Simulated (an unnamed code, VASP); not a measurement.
# CoSi2 in two plane-wave programs, part 2 of 2

One calculation is typed for both programs; each brings its own data sets. How far apart do they land? The cell is taken from a series of runs on this material, whose earlier steps may have relaxed, scaled, displaced or heated it; both programs get it as it stands.

VASP 6.6.1 and the unnamed code.

So far: The structure; VASP: zone-centre phonons, PBEsol.

**3. The unnamed code: zone-centre phonons, PBEsol**

Level of this step: the unnamed code beside VASP: Kohn-Sham DFT, plane waves, PBEsol (unnamed code).

The unnamed code runs on its PAW soft_1 files.

The same cell, functional, mesh and smearing now go to the unnamed code, which takes its cutoff from its data sets.

File input.yaml:

```yaml
crystal:
  lattice:
    - [0.0, 2.5765867732, 2.7648387292]
    - [2.5765867732, 0.0, 2.7648387292]
    - [2.5765867732, 2.5765867732, 0.0]
  atoms:
    - { symbol: Si, position: [0.25, 0.25, 0.25] }
    - { symbol: Si, position: [0.75, 0.75, 0.75] }
    - { symbol: Co, position: [0.0, 0.0, 0.0] }
kpoints:
  mp_grid: { grid: [16, 16, 16] }
hamiltonian:
  xc: pbesol
  pseudopotentials: { kind: paw, paw: { folder: soft_1 }, xc_functional: pbe }
scf:
  occupations: { method: methfessel_paxton, width: 0.2 }
output:
  eigenvalues: true
phonons:
  method: dfpt
```

The run is started by

```bash
$ dft run input.yaml --threads 4 --pin off --max-ram 10240MiB --backend cpu --events-out ev --progress --plain --runs-dir out
```

Numbers of over 12 decimals in the logs are rounded to 6 here.

Log:

```text
zone centre: on kpoints.mp_grid the ground state, and the responses unless they are solved on pairs of k-points, stand on 621 of the mesh's 4096 k-points, reduced under 4 symmetry operations, with k and −k counted as one. Each operation leaves every solved displacement unchanged or reverses it
Engine: dft, x86_64-unknown-linux-gnu
Pseudopotentials: kind: paw
Pseudopotential: Si, paw, valence charge 4, recommended cutoff 420 eV (normal), soft_1/Si.paw
Pseudopotential: Co, paw, valence charge 17, recommended cutoff 420 eV (normal), soft_1/Co.paw
Functional definition: PBEsol
  exchange = pbesol_x
  correlation = pbesol_c
Crystal: 3 atoms, lattice volume = 36.710 Å³
Basis set: ecut = 420 eV, 717 PW (Γ), exchange–correlation on 54×54×54 points (8 copies of the dense FFT grid, shifted against one another)
Bands: 17, of which v1, the nominal top of the filled ones, is band 13 counted from 1 (12 counted from 0)
Symmetry: 16 space group operations
k-points: 621 of 4096 (irreducible under 4 space group operations, time reversal used)
Non-local potential: Si, projectors of the file, l = 0: 2, l = 1: 2, l = 2: 1
Non-local potential: Co, projectors of the file, l = 0: 3, l = 1: 2, l = 2: 3, l = 3: 1
PAW form: soft (Blöchl's): semilocal exchange-correlation on the pseudo side does not see the compensation charge
PAW frozen core: Si, regenerated for the run's functional, and the local potential with it (the file was generated under x = pbe(κ = 0.804, μ = 0.219515), c = pbe(β = 0.066725))
PAW frozen core: Co, regenerated for the run's functional, and the local potential with it (the file was generated under x = pbe(κ = 0.804, μ = 0.219515), c = pbe(β = 0.066725))
PAW one-centre angular grid: Si, 110 points (default); XC on 64 Gauss nodes
PAW one-centre angular grid: Co, 590 points (default); XC on 64 Gauss nodes
Initial density: superposition of atomic densities (chi_scale 0.1, normalization cell, long waves kept (reshape's long-wave potential 0.00 eV rms))
Initial wavefunctions: pseudopotential atomic-orbital guess
Functional: x = pbesol(κ = 0.804, μ = 0.123457), c = pbesol(β = 0.046)
SCF iter   1: F=—  HF=-6338.858011 eV  |F-HF|=—  |Δ(HF+E_count)|=         —  Δρ=1.35e-1  dr2=7.54e0  ethr=3.10e-3  ⟨swp⟩=5.1  Hψ=53917  notcnv=0
preconditioner: auto → Kerker (q_TF=auto, 2.559 Å⁻¹)  [metal: Δε(μ)=0.014 eV  Ē_g=9.020 eV  σ=0.200 eV  W_gap=0.06  n_scr=14 (ndim 8)  ℏωp=25.3 eV  f_vac=0.000  D(μ)=0.84/eV (n_scr^D=0)]
SCF iter   2: F=—  HF=-6338.153668 eV  |F-HF|=—  |Δ(HF+E_count)|=   7.04e-1  S|Δr|=    0.00e0  Δρ=5.89e-2  dr2=1.96e0  ethr=3.10e-3  ⟨swp⟩=2.8  Hψ=22257  notcnv=0  defer=114
SCF iter   3: F=—  HF=-6337.702000 eV  |F-HF|=—  |Δ(HF+E_count)|=   4.52e-1  S|Δr|=    0.00e0  Δρ=2.07e-2  dr2=2.18e-1  ethr=3.10e-3  ⟨swp⟩=2.2  Hψ=18300  notcnv=0  defer=114
SCF iter   4: F=—  HF=-6337.675388 eV  |F-HF|=—  |Δ(HF+E_count)|=   2.66e-2  S|Δr|=    0.00e0  Δρ=9.63e-3  dr2=2.45e-2  ethr=8.73e-4  ⟨swp⟩=1.1  Hψ=15602  notcnv=0  defer=102
SCF iter   5: F=—  HF=-6337.674630 eV  |F-HF|=—  |Δ(HF+E_count)|=   7.59e-4  S|Δr|=    0.00e0  Δρ=3.32e-3  dr2=5.17e-3  ethr=9.79e-5  ⟨swp⟩=1.1  Hψ=10843  notcnv=0  defer=101
SCF iter   6: F=—  HF=-6337.673888 eV  |F-HF|=—  |Δ(HF+E_count)|=   7.41e-4  S|Δr|=    0.00e0  Δρ=8.92e-4  dr2=4.68e-4  ethr=2.07e-5  ⟨swp⟩=1.0  Hψ=10562  notcnv=0  defer=101
SCF iter   7: F=—  HF=-6337.673857 eV  |F-HF|=—  |Δ(HF+E_count)|=   3.08e-5  S|Δr|=    0.00e0  Δρ=1.41e-4  dr2=1.14e-5  ethr=1.87e-6  ⟨swp⟩=2.2  Hψ=15766  notcnv=0  defer=101
SCF iter   8: F=—  HF=-6337.673857 eV  |F-HF|=—  |Δ(HF+E_count)|=   8.06e-8  S|Δr|=    0.00e0  Δρ=1.89e-5  dr2=1.44e-7  ethr=4.55e-8  ⟨swp⟩=2.1  Hψ=13495  notcnv=0  defer=101
SCF iter   9: F=—  HF=-6337.673858 eV  |F-HF|=—  |Δ(HF+E_count)|=   6.60e-7  S|Δr|=    0.00e0  Δρ=4.76e-6  dr2=6.80e-9  ethr=5.76e-10  ⟨swp⟩=2.0  Hψ=15605  notcnv=0  defer=101
SCF iter  10: F=—  HF=-6337.673858 eV  |F-HF|=—  |Δ(HF+E_count)|=  5.49e-10  S|Δr|=    0.00e0  Δρ=7.40e-7  dr2=2.12e-10  ethr=2.72e-11  ⟨swp⟩=2.3  Hψ=15953  notcnv=0  defer=101
SCF iter  11: F=-6337.673858 eV  HF=-6337.673858 eV  |F-HF|=3.64e-12  |Δ(HF+E_count)|=  2.73e-11  S|Δr|=    0.00e0  Δρ=1.58e-7  dr2=9.32e-12  ethr=1.00e-12  ⟨swp⟩=4.9  Hψ=54487  notcnv=0
SCF 1 converged in 11 iterations: F = -6337.673858 eV  dr2 = 9.32e-12
  greatest PAW one-centre occupation: 1.000 electrons in one spin orbital (limit 2), on the Co atom at site 2 (counted from 0), in its partial waves of l = 1
DFPT response loops at Γ: preconditioner auto → Kerker (q_TF=auto, 2.559 Å⁻¹) (partly filled bands, converged f_vac=0.000); β = 1.00, the filter's whole step (`scf.mixing.beta` (0.50) is not read by the response loops under this deck's `scf.mixing.preconditioner`; to damp them name `kerker` or `kerker_dos`, under which they read `scf.mixing.beta`, and type it under 1.00, their step now; both keys bind the ground state too); Broyden in place of MSR1
SCF converged after 11 iterations
Stability not checked: this state was not tested for a lower state beside it, because cold or Methfessel-Paxton smearing, or corrected tetrahedra, fill the levels in a way that the test cannot read (fill_not_monotonic; see scf.lower_state_search)
Free energy (F): -6337.673858 eV
Harris-Foulkes:  -6337.673858 eV  (|F-HF|=3.64e-12)
Internal energy: -6337.674094 eV  (E = F + TS)
E sigma→0 (E₀):  -6337.673917 eV
Entropy (-TS):   0.000236 eV (0.079 meV/atom)
Fermi energy:    13.507514 eV
--- Per-component energies (eV) ---
  E_band       = -270.169523
  E_kinetic    = 387.440184
  E_local      = -3856.760967  (includes V_loc(G=0)·N_el)
  E_nonlocal   = 481.755661
  E_hartree    = 1750.838622
  E_xc         = -209.483553
  E_vxc        = -222.046455  (∫ρ·V_xc dr)
  E_paw        = -2536.876223  (= ΣΔE_a)
  E_vpaw       = -562.235385  (= ΣTr[D̂ρ^β])
  E_aug_tail   = 0.000030  (compensation charges beyond the density's cutoff)
  E_ewald      = -2354.839388
  E_core_change = 0.251541  (= ΣΔE_core)
  E_smearing   = 0.000236  (= −TS)
  E_closure    = 0.000000  (closes the sum)
  Σ components = -6337.673858   (vs F -6337.673858, Δ=0.00e0)
--- Band table (eV; the first three rows and the last of 621) ---
  k-point 0: bands = [... 9 lower, 11.6319, 14.7819, 16.3608, 16.8141, 16.8141, 17.2089, 17.2089, 17.7836]
  k-point 1: bands = [... 9 lower, 11.6113, 14.7896, 15.6841, 16.4300, 16.5227, 17.4240, 17.6401, 17.8618]
  k-point 2: bands = [... 9 lower, 11.5577, 14.2455, 15.4554, 15.8625, 15.9286, 17.3728, 18.1986, 18.4985]
  k-point 620: bands = [... 9 lower, 11.2515, 11.3536, 11.3536, 12.1457, 15.6644, 16.6294, 22.0613, 23.7587]
--- Phonons (Γ-DFPT): 4 representative perturbations + reference, on 621 of 4096 k-points (Σ response iterations 12) ---
  k mesh reduced under 4 symmetry operations, with k and −k counted as one. Each operation leaves every solved displacement unchanged or reverses it
  ASR residual: 6.221e-5 → 0.000e0 eV/Å²; symmetrization residual: 7.414e-7 eV/Å²
  ASR residual per site (eV/Å²): 3.32e-5 3.32e-5 6.22e-5
  Γ frequencies (cm⁻¹): 0.00 0.00 0.00 316.15 355.02 356.37 356.37 380.14 380.14
  non-analytic LO–TO correction: not included (Born effective charges unavailable; polar crystals: no LO–TO splitting at Γ)
```

Elapsed: 2.4 min, on 4 threads of Intel Xeon at 2.50GHz (Skylake/Cascade Lake), shared host; peak memory 1.4 GiB.

**4. Comparison**

Known differences besides the potentials themselves: the data sets hold 25 valence electrons in the unnamed code (on its PAW soft_1 files) and 17 in VASP; the cutoff is 420 eV in the unnamed code and 600 eV in VASP; the unnamed code makes its cores anew for this functional, VASP keeps those of its PBE data sets. Total energies have different zeros and are not compared.

Both answers:

```csv
quantity,unnamed code,VASP,difference
optical mode 1 (cm⁻¹),316.1,316.7,-0.18 %
optical mode 2 (cm⁻¹),355.0,357.8,-0.79 %
optical mode 3 to 4 (cm⁻¹),356.4,358.4,-0.56 %
optical mode 5 to 6 (cm⁻¹),380.1,381.7,-0.40 %
```

Modes are paired by rising frequency, not by their patterns, so a pair may set unlike modes beside each other; they are those without the splitting of longitudinal modes.

**5. Results**

```
r.m.s. difference of the optical zone-centre modes, each program's sorted by frequency (zone-centre phonons, PBEsol) : 1.9 cm⁻¹
difference in optical mode 2 (zone-centre phonons, PBEsol)                                                           : -0.8 %
```

**Reading.** The r.m.s. difference of the optical zone-centre modes, each program's sorted by frequency is 1.9 cm⁻¹ (zone-centre phonons, PBEsol). The data sets hold unlike numbers of valence electrons (25 in the unnamed code and 17 in VASP), so part of the differences may come from the potentials. Among the rows given in per cent, the largest difference of the zone-centre phonons, PBEsol pair is in optical mode 2, -0.8 %. Such differences can come from data sets, numerical settings and the points named under the comparisons, not from the functional's error against experiment.

[Lines on the potential files, build, host, timing and source positions are cut from VASP's logs without a mark.]

[Logs are printed without paths, hosts, clocks, repeated set-up lines and the standing remarks that a program may print on its own settings, such as how far it seeks lower states.]

[Hosts, paths, dates, database ids (printed as entryN), source tags and the programs' standing remarks are cut or masked in the printed files.]

[VASP runs that did not converge can be left out without a line of their own.]
